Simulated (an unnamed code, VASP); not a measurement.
# IrO2 in two plane-wave programs

Wanted: the spread between two codes on one cell, functional and k mesh.

Main program and level: unnamed code; plane waves, with VASP 6.6.1 beside it; zone-centre phonons at PBE.

The database entry behind the starting cell is an old determination (1926), so it need not match the best structure at ambient conditions.

### 1. Starting point

The structure is tetragonal, space group P4_2/mnm (No. 136). Conventional cell: a = 4.540 Å, b = 4.540 Å, c = 3.189 Å, α = 90.00°, β = 90.00°, γ = 90.00°. Nearest to Ir lie 6 O at 1.98 to 2.01 Å. O has 3 Ir at 1.98 to 2.01 Å nearest. Farther neighbours and most contacts between anions are not listed.

### 2. VASP: zone-centre phonons, PBE

Second derivatives magnify differences that forces hide, and they need a tight electronic threshold.

Lines of VASP's logs that name or quote its potential files are left out.

INCAR reads:

```
SYSTEM = IrO2
PREC = Accurate
ENCUT = 520
EDIFF = 1E-08
NELM = 100
ISMEAR = 1
SIGMA = 0.15
LREAL = .FALSE.
ALGO = Normal
GGA = PE
NBANDS = 27
LASPH = .TRUE.
LORBIT = 11
LWAVE = .FALSE.
LCHARG = .FALSE.
KPAR = 8
IBRION = 6
NFREE = 2
POTIM = 0.015
NSW = 1
ISIF = 2
```

POSCAR reads:

```
IrO2
1.0
    4.5399222888      0.0000000000      0.0000000000
    0.0000000000      4.5399222888      0.0000000000
    0.0000000000      0.0000000000      3.1893578618
Ir O
2 4
Direct
    0.5000000000      0.5000000000      0.5000000000
    0.0000000000      0.0000000000      0.0000000000
    0.8085015713      0.1914984287      0.5000000000
    0.6914984287      0.6914984287      0.0000000000
    0.1914984287      0.8085015713      0.5000000000
    0.3085015713      0.3085015713      0.0000000000
```

KPOINTS reads:

```
Automatic mesh
0
Gamma
8 8 12
0 0 0
```

Potentials, in the order of the species: Ir and O (PBE family, release 64).

Command:

```bash
> mpirun -np 8 vasp_std
```

Numbers of over 12 decimals in the logs are rounded to 6 here.

The log of the run:

```text
[banner, memory and clock lines left out]
running    8 mpi-ranks, on    1 nodes
 distrk:  each k-point on    1 cores,    8 groups
 distr:  one band on    1 cores,    1 groups

 POSCAR found type information on POSCAR IrO
 POSCAR found :  2 types and       6 ions
|                                                                             |
|           W    W    AA    RRRRR   N    N  II  N    N   GGGG   !!!           |
|           W    W   A  A   R    R  NN   N  II  NN   N  G    G  !!!           |
|           W    W  A    A  R    R  N N  N  II  N N  N  G       !!!           |
|           W WW W  AAAAAA  RRRRR   N  N N  II  N  N N  G  GGG   !            |
|           WW  WW  A    A  R   R   N   NN  II  N   NN  G    G                |
|           W    W  A    A  R    R  N    N  II  N    N   GGGG   !!!           |
|                                                                             |
|     For optimal performance we recommend to set                             |
|       NCORE = 2 up to number-of-cores-per-socket                            |
|     NCORE specifies how many cores store one orbital (NPAR=cpu/NCORE).      |
|     This setting can greatly improve the performance of VASP for DFT.       |
|     The default, NCORE=1 might be grossly inefficient on modern             |
|     multi-core architectures or massively parallel machines. Do your        |
|     Unfortunately you need to use the default for GW and RPA                |
|     calculations (for HF NCORE is supported but not extensively tested      |
|     yet).                                                                   |
|                                                                             |

 LDA part: xc-table for (Slater+PW92), standard interpolation
 POSCAR, INCAR and KPOINTS ok, starting setup
 FFT: planning ... GRIDC
 FFT: planning ... GRID_SOFT
 FFT: planning ... GRID
 WAVECAR not read
 entering main loop
       N       E                     dE             d eps       ncg     rms          rms(c)
DAV:   1     0.462608081588E+03    0.46261E+03   -0.21311E+04  5686   0.154E+03
DAV:   2     0.311491660181E+01   -0.45949E+03   -0.44290E+03  5793   0.441E+02
DAV:   3    -0.482922655130E+02   -0.51407E+02   -0.49460E+02  7571   0.151E+02
DAV:   4    -0.502337244574E+02   -0.19415E+01   -0.19196E+01  6734   0.285E+01
DAV:   5    -0.502851541316E+02   -0.51430E-01   -0.51394E-01  7324   0.468E+00    0.451E+01
DAV:   6    -0.431465978254E+02    0.71386E+01   -0.38773E+01  8451   0.593E+01    0.207E+01
DAV:   7    -0.423747557302E+02    0.77184E+00   -0.53381E+00  8523   0.297E+01    0.142E+01
DAV:   8    -0.422750123512E+02    0.99743E-01   -0.64207E-01  8614   0.923E+00    0.818E-01
DAV:   9    -0.422703046032E+02    0.47077E-02   -0.35030E-02  6022   0.146E+00    0.449E-01
DAV:  10    -0.422677361714E+02    0.25684E-02   -0.11784E-02  7106   0.119E+00    0.323E-01
DAV:  11    -0.422676218490E+02    0.11432E-03   -0.88513E-04  7642   0.241E-01    0.774E-02
DAV:  12    -0.422676245076E+02   -0.26586E-05   -0.11965E-04  6429   0.923E-02    0.984E-03
DAV:  13    -0.422676242706E+02    0.23702E-06   -0.80421E-06  8648   0.360E-02    0.692E-03
DAV:  14    -0.422676237698E+02    0.50085E-06   -0.86350E-07  8022   0.111E-02    0.166E-03
DAV:  15    -0.422676236917E+02    0.78051E-07   -0.10174E-07  6853   0.230E-03    0.258E-04
DAV:  16    -0.422676236923E+02   -0.56207E-09   -0.19152E-09  3474   0.427E-04
   1 F= -.42267624E+02 E0= -.42268582E+02  d E =0.287450E-02
[... from here on, the cycles between the ionic steps are left out ...]
   2 F= -.42263683E+02 E0= -.42264637E+02  d E =0.286285E-02
   3 F= -.42263683E+02 E0= -.42264637E+02  d E =0.286285E-02
   4 F= -.42263382E+02 E0= -.42264331E+02  d E =0.284752E-02
   5 F= -.42263382E+02 E0= -.42264331E+02  d E =0.284753E-02
   6 F= -.42265661E+02 E0= -.42266603E+02  d E =0.282539E-02
   7 F= -.42265664E+02 E0= -.42266631E+02  d E =0.290312E-02
   8 F= -.42265227E+02 E0= -.42266175E+02  d E =0.284391E-02
 Finite differences progress:
  Degree of freedom:   4/  4
  Displacement:        1/  2
  Total:               7/  8
 bond charge predicted
       N       E                     dE             d eps       ncg     rms          rms(c)
DAV:   1    -0.422597417161E+02    0.54852E-02   -0.36562E+00 11988   0.129E+01    0.381E-01
DAV:   2    -0.422653975168E+02   -0.56558E-02   -0.59768E-02 14934   0.193E+00    0.256E-01
DAV:   3    -0.422652441994E+02    0.15332E-03   -0.10793E-03 15277   0.240E-01    0.126E-01
DAV:   4    -0.422652281852E+02    0.16014E-04   -0.28416E-04 15534   0.146E-01    0.267E-02
DAV:   5    -0.422652292280E+02   -0.10429E-05   -0.70302E-05 14802   0.691E-02    0.177E-02
DAV:   6    -0.422652282593E+02    0.96874E-06   -0.16744E-05 18195   0.330E-02    0.129E-02
DAV:   7    -0.422652268708E+02    0.13885E-05   -0.48186E-06 15939   0.195E-02    0.336E-03
DAV:   8    -0.422652268526E+02    0.18165E-07   -0.99816E-07 14510   0.808E-03    0.906E-04
DAV:   9    -0.422652268630E+02   -0.10367E-07   -0.66128E-08 12606   0.184E-03    0.413E-04
DAV:  10    -0.422652268648E+02   -0.17662E-08   -0.41265E-09  6828   0.589E-04
   9 F= -.42265227E+02 E0= -.42266175E+02  d E =0.284391E-02
 Finite differences progress:
  Degree of freedom:   4/  4
  Displacement:        2/  2
  Total:               8/  8
```

From OUTCAR (step 2):

```text
ion  position               nearest neighbor table
   1  0.500  0.500  0.500-   3 1.98   5 1.98   4 2.01   6 2.01   4 2.01   6 2.01
   2  0.000  0.000  0.000-   4 1.98   6 1.98   5 2.01   3 2.01   3 2.01   5 2.01
   3  0.809  0.191  0.500-   1 1.98   2 2.01   2 2.01
   4  0.691  0.691  0.000-   2 1.98   1 2.01   1 2.01
   5  0.191  0.809  0.500-   1 1.98   2 2.01   2 2.01
   6  0.309  0.309  0.000-   2 1.98   1 2.01   1 2.01

  LATTYP: Found a simple tetragonal cell.
 ALAT       =     4.5399222888
 C/A-ratio  =     0.7025137566

 Subroutine GETGRP returns: Found 16 space group operations
 (whereof  8 operations were pure point group operations)

The static configuration has the point symmetry D_2h.
 The point group associated with its full space group is D_4h.

 Found    105 irreducible k-points:

   k-points           NKPTS =    105   k-points in BZ     NKDIM =    105   number of bands    NBANDS=     27

   dimension x,y,z NGX =    36 NGY =   36 NGZ =   24
   dimension x,y,z NGXF=    72 NGYF=   72 NGZF=   48

   ENCUT  =  520.0 eV  38.22 Ry    6.18 a.u.   8.44  8.44  5.93*2*pi/ulx,y,z

   NELECT =      42.0000    total number of electrons

 k-points in reciprocal lattice and weights: Automatic mesh
   0.00000000  0.00000000  0.00000000       0.001
   0.12500000  0.00000000  0.00000000       0.005
   0.25000000  0.00000000  0.00000000       0.005
   0.37500000  0.00000000  0.00000000       0.005
   0.50000000  0.00000000  0.00000000       0.003
   0.12500000  0.12500000  0.00000000       0.005
   0.25000000  0.12500000  0.00000000       0.010
   0.37500000  0.12500000  0.00000000       0.010
   0.50000000  0.12500000  0.00000000       0.005
[...]
-----------------------------------------------------------------------------------
    total drift:                               -0.000095      0.000095     -0.000427

  FREE ENERGIE OF THE ION-ELECTRON SYSTEM (eV)
  ---------------------------------------------------
  free  energy   TOTEN  =       -42.2652268648 eV

  energy  without entropy=      -42.2680707720  energy(sigma->0) =      -42.26617483

 Eigenvectors and eigenvalues of the dynamical matrix
 ----------------------------------------------------

   1 f  =   21.589412 THz   135.650277 2PiTHz  720.145269 cm-1    89.286594 meV
             X         Y         Z           dx          dy          dz
      2.269961  2.269961  1.594679     0.012599    0.174825    0.000000
      0.000000  0.000000  0.000000    -0.064744    0.186002    0.000000
      3.670534  0.869388  1.594679     0.405909   -0.364761   -0.000000
      3.139349  3.139349  0.000000    -0.315550   -0.260499   -0.000000
      0.869388  3.670534  1.594679     0.405909   -0.364761    0.000000
      1.400573  1.400573  0.000000    -0.315550   -0.260499   -0.000000

   2 f  =   21.589412 THz   135.650277 2PiTHz  720.145269 cm-1    89.286594 meV
             X         Y         Z           dx          dy          dz
      2.269961  2.269961  1.594679     0.186002    0.064744    0.000000
      0.000000  0.000000  0.000000     0.174825   -0.012599   -0.000000
      3.670534  0.869388  1.594679    -0.260499    0.315550    0.000000
      3.139349  3.139349  0.000000    -0.364761   -0.405909   -0.000000
      0.869388  3.670534  1.594679    -0.260499    0.315550    0.000000
      1.400573  1.400573  0.000000    -0.364761   -0.405909   -0.000000

   3 f  =   21.408137 THz   134.511294 2PiTHz  714.098598 cm-1    88.536902 meV
             X         Y         Z           dx          dy          dz
      2.269961  2.269961  1.594679     0.000000    0.000000    0.000000
      0.000000  0.000000  0.000000     0.000000   -0.000000    0.000000
      3.670534  0.869388  1.594679     0.353553   -0.353553    0.000000
      3.139349  3.139349  0.000000    -0.353553   -0.353553    0.000000
      0.869388  3.670534  1.594679    -0.353553    0.353553   -0.000000
      1.400573  1.400573  0.000000     0.353553    0.353553    0.000000

   4 f  =   21.178130 THz   133.066116 2PiTHz  706.426381 cm-1    87.585669 meV
             X         Y         Z           dx          dy          dz
      2.269961  2.269961  1.594679     0.000000    0.000000   -0.000000
      0.000000  0.000000  0.000000     0.000000    0.000000    0.000000
      3.670534  0.869388  1.594679    -0.353553    0.353553   -0.000000
      3.139349  3.139349  0.000000    -0.353553   -0.353553    0.000000
      0.869388  3.670534  1.594679     0.353553   -0.353553   -0.000000
      1.400573  1.400573  0.000000     0.353553    0.353553    0.000000

   5 f  =   20.682420 THz   129.951475 2PiTHz  689.891258 cm-1    85.535576 meV
             X         Y         Z           dx          dy          dz
      2.269961  2.269961  1.594679    -0.000000   -0.000000    0.116299
      0.000000  0.000000  0.000000    -0.000000   -0.000000   -0.116299
      3.670534  0.869388  1.594679    -0.000000    0.000000    0.493191
      3.139349  3.139349  0.000000    -0.000000   -0.000000   -0.493191
      0.869388  3.670534  1.594679     0.000000   -0.000000    0.493191
      1.400573  1.400573  0.000000     0.000000    0.000000   -0.493191

   6 f  =   20.097226 THz   126.274597 2PiTHz  670.371308 cm-1    83.115412 meV
             X         Y         Z           dx          dy          dz
      2.269961  2.269961  1.594679    -0.000000   -0.000000   -0.267195
      0.000000  0.000000  0.000000    -0.000000   -0.000000   -0.267195
      3.670534  0.869388  1.594679    -0.000000    0.000000    0.462929
      3.139349  3.139349  0.000000    -0.000000   -0.000000    0.462929
      0.869388  3.670534  1.594679     0.000000   -0.000000    0.462929
      1.400573  1.400573  0.000000     0.000000    0.000000    0.462929

   7 f  =   16.409174 THz   103.101880 2PiTHz  547.351123 cm-1    67.862860 meV
             X         Y         Z           dx          dy          dz
      2.269961  2.269961  1.594679    -0.000000   -0.000000   -0.000000
      0.000000  0.000000  0.000000    -0.000000   -0.000000    0.000000
      3.670534  0.869388  1.594679    -0.000000   -0.000000    0.070103
      3.139349  3.139349  0.000000     0.000000   -0.000000   -0.703623
      0.869388  3.670534  1.594679    -0.000000   -0.000000   -0.070103
      1.400573  1.400573  0.000000    -0.000000    0.000000    0.703623

   8 f  =   16.409174 THz   103.101880 2PiTHz  547.351123 cm-1    67.862860 meV
             X         Y         Z           dx          dy          dz
      2.269961  2.269961  1.594679     0.000000    0.000000    0.000000
      0.000000  0.000000  0.000000     0.000000    0.000000    0.000000
      3.670534  0.869388  1.594679     0.000000    0.000000   -0.703623
      3.139349  3.139349  0.000000    -0.000000    0.000000   -0.070103
      0.869388  3.670534  1.594679    -0.000000    0.000000    0.703623
      1.400573  1.400573  0.000000     0.000000    0.000000    0.070103

   9 f  =   10.958696 THz    68.855516 2PiTHz  365.542741 cm-1    45.321503 meV
             X         Y         Z           dx          dy          dz
      2.269961  2.269961  1.594679    -0.000000    0.000000   -0.000000
      0.000000  0.000000  0.000000    -0.000000   -0.000000    0.000000
      3.670534  0.869388  1.594679     0.353553    0.353553   -0.000000
      3.139349  3.139349  0.000000     0.353553   -0.353553    0.000000
      0.869388  3.670534  1.594679    -0.353553   -0.353553   -0.000000
      1.400573  1.400573  0.000000    -0.353553    0.353553   -0.000000

  10 f  =   10.648660 THz    66.907503 2PiTHz  355.201057 cm-1    44.039298 meV
             X         Y         Z           dx          dy          dz
      2.269961  2.269961  1.594679     0.179905   -0.083535   -0.000000
      0.000000  0.000000  0.000000     0.205754    0.130180    0.000000
      3.670534  0.869388  1.594679    -0.374455   -0.372627    0.000000
      3.139349  3.139349  0.000000    -0.294097    0.291766    0.000000
      0.869388  3.670534  1.594679    -0.374455   -0.372627   -0.000000
      1.400573  1.400573  0.000000    -0.294097    0.291766   -0.000000

  11 f  =   10.648660 THz    66.907503 2PiTHz  355.201057 cm-1    44.039298 meV
             X         Y         Z           dx          dy          dz
      2.269961  2.269961  1.594679     0.130180   -0.205754    0.000000
      0.000000  0.000000  0.000000    -0.083535   -0.179905   -0.000000
      3.670534  0.869388  1.594679     0.291766    0.294097    0.000000
      3.139349  3.139349  0.000000    -0.372627    0.374455    0.000000
      0.869388  3.670534  1.594679     0.291766    0.294097   -0.000000
      1.400573  1.400573  0.000000    -0.372627    0.374455   -0.000000

  12 f  =    6.832503 THz    42.929882 2PiTHz  227.907764 cm-1    28.256949 meV
             X         Y         Z           dx          dy          dz
      2.269961  2.269961  1.594679     0.173960   -0.665086    0.000000
      0.000000  0.000000  0.000000    -0.211988    0.676030   -0.000000
      3.670534  0.869388  1.594679     0.012988    0.059747   -0.000000
      3.139349  3.139349  0.000000     0.052827   -0.078688    0.000000
      0.869388  3.670534  1.594679     0.012988    0.059747   -0.000000
      1.400573  1.400573  0.000000     0.052827   -0.078688    0.000000

  13 f  =    6.832503 THz    42.929882 2PiTHz  227.907764 cm-1    28.256949 meV
             X         Y         Z           dx          dy          dz
      2.269961  2.269961  1.594679    -0.676030   -0.211988    0.000000
      0.000000  0.000000  0.000000     0.665086    0.173960   -0.000000
      3.670534  0.869388  1.594679     0.078688    0.052827    0.000000
      3.139349  3.139349  0.000000    -0.059747    0.012988    0.000000
      0.869388  3.670534  1.594679     0.078688    0.052827   -0.000000
      1.400573  1.400573  0.000000    -0.059747    0.012988    0.000000
    [... 42 further lines ...]
      3.139349  3.139349  0.000000     0.000000    0.000000   -0.188935
      0.869388  3.670534  1.594679     0.000000    0.000000   -0.188935
      1.400573  1.400573  0.000000     0.000000    0.000000   -0.188935

 ELASTIC MODULI CONTR FROM IONIC RELAXATION (kBar)
 Direction    XX          YY          ZZ          XY          YZ          ZX
 --------------------------------------------------------------------------------
 XX        -147.1026    -44.0175    276.1762      0.0000     -0.0000      0.0000
 YY         -44.0175   -147.1026    276.1762     -0.0000     -0.0000      0.0000
 ZZ         276.1762    276.1762   -798.1713     -0.0000      0.0000     -0.0000
 XY           0.0000     -0.0000     -0.0000    -25.9179     -0.0000      0.0000
 YZ          -0.0000     -0.0000      0.0000     -0.0000   -526.2477      0.0000
 ZX           0.0000      0.0000     -0.0000      0.0000      0.0000   -526.2422
 --------------------------------------------------------------------------------

 total charge
# of ion       s       p       d       tot
------------------------------------------
    1        0.608   0.791   6.837   8.236
    2        0.608   0.791   6.837   8.236
    3        1.554   3.438   0.000   4.992
    4        1.554   3.438   0.000   4.992
    5        1.554   3.438   0.000   4.992
    6        1.554   3.438   0.000   4.992
--------------------------------------------------
tot          7.431  15.336  13.674  36.440
```

This run has no spin polarisation, although Ir can carry a moment. The last energy, forces, stress and levels in OUTCAR belong to the last displaced cell, not to the cell of POSCAR.

(Part 1 of 2 ends here.)

[Lines on the potential files, build, host, timing and source positions are cut from VASP's logs without a mark.]

[Logs are printed without paths, hosts, clocks, repeated set-up lines and the standing remarks that a program may print on its own settings, such as how far it seeks lower states.]

[Hosts, paths, dates, database ids (printed as entryN), source tags and the programs' standing remarks are cut or masked in the printed files.]
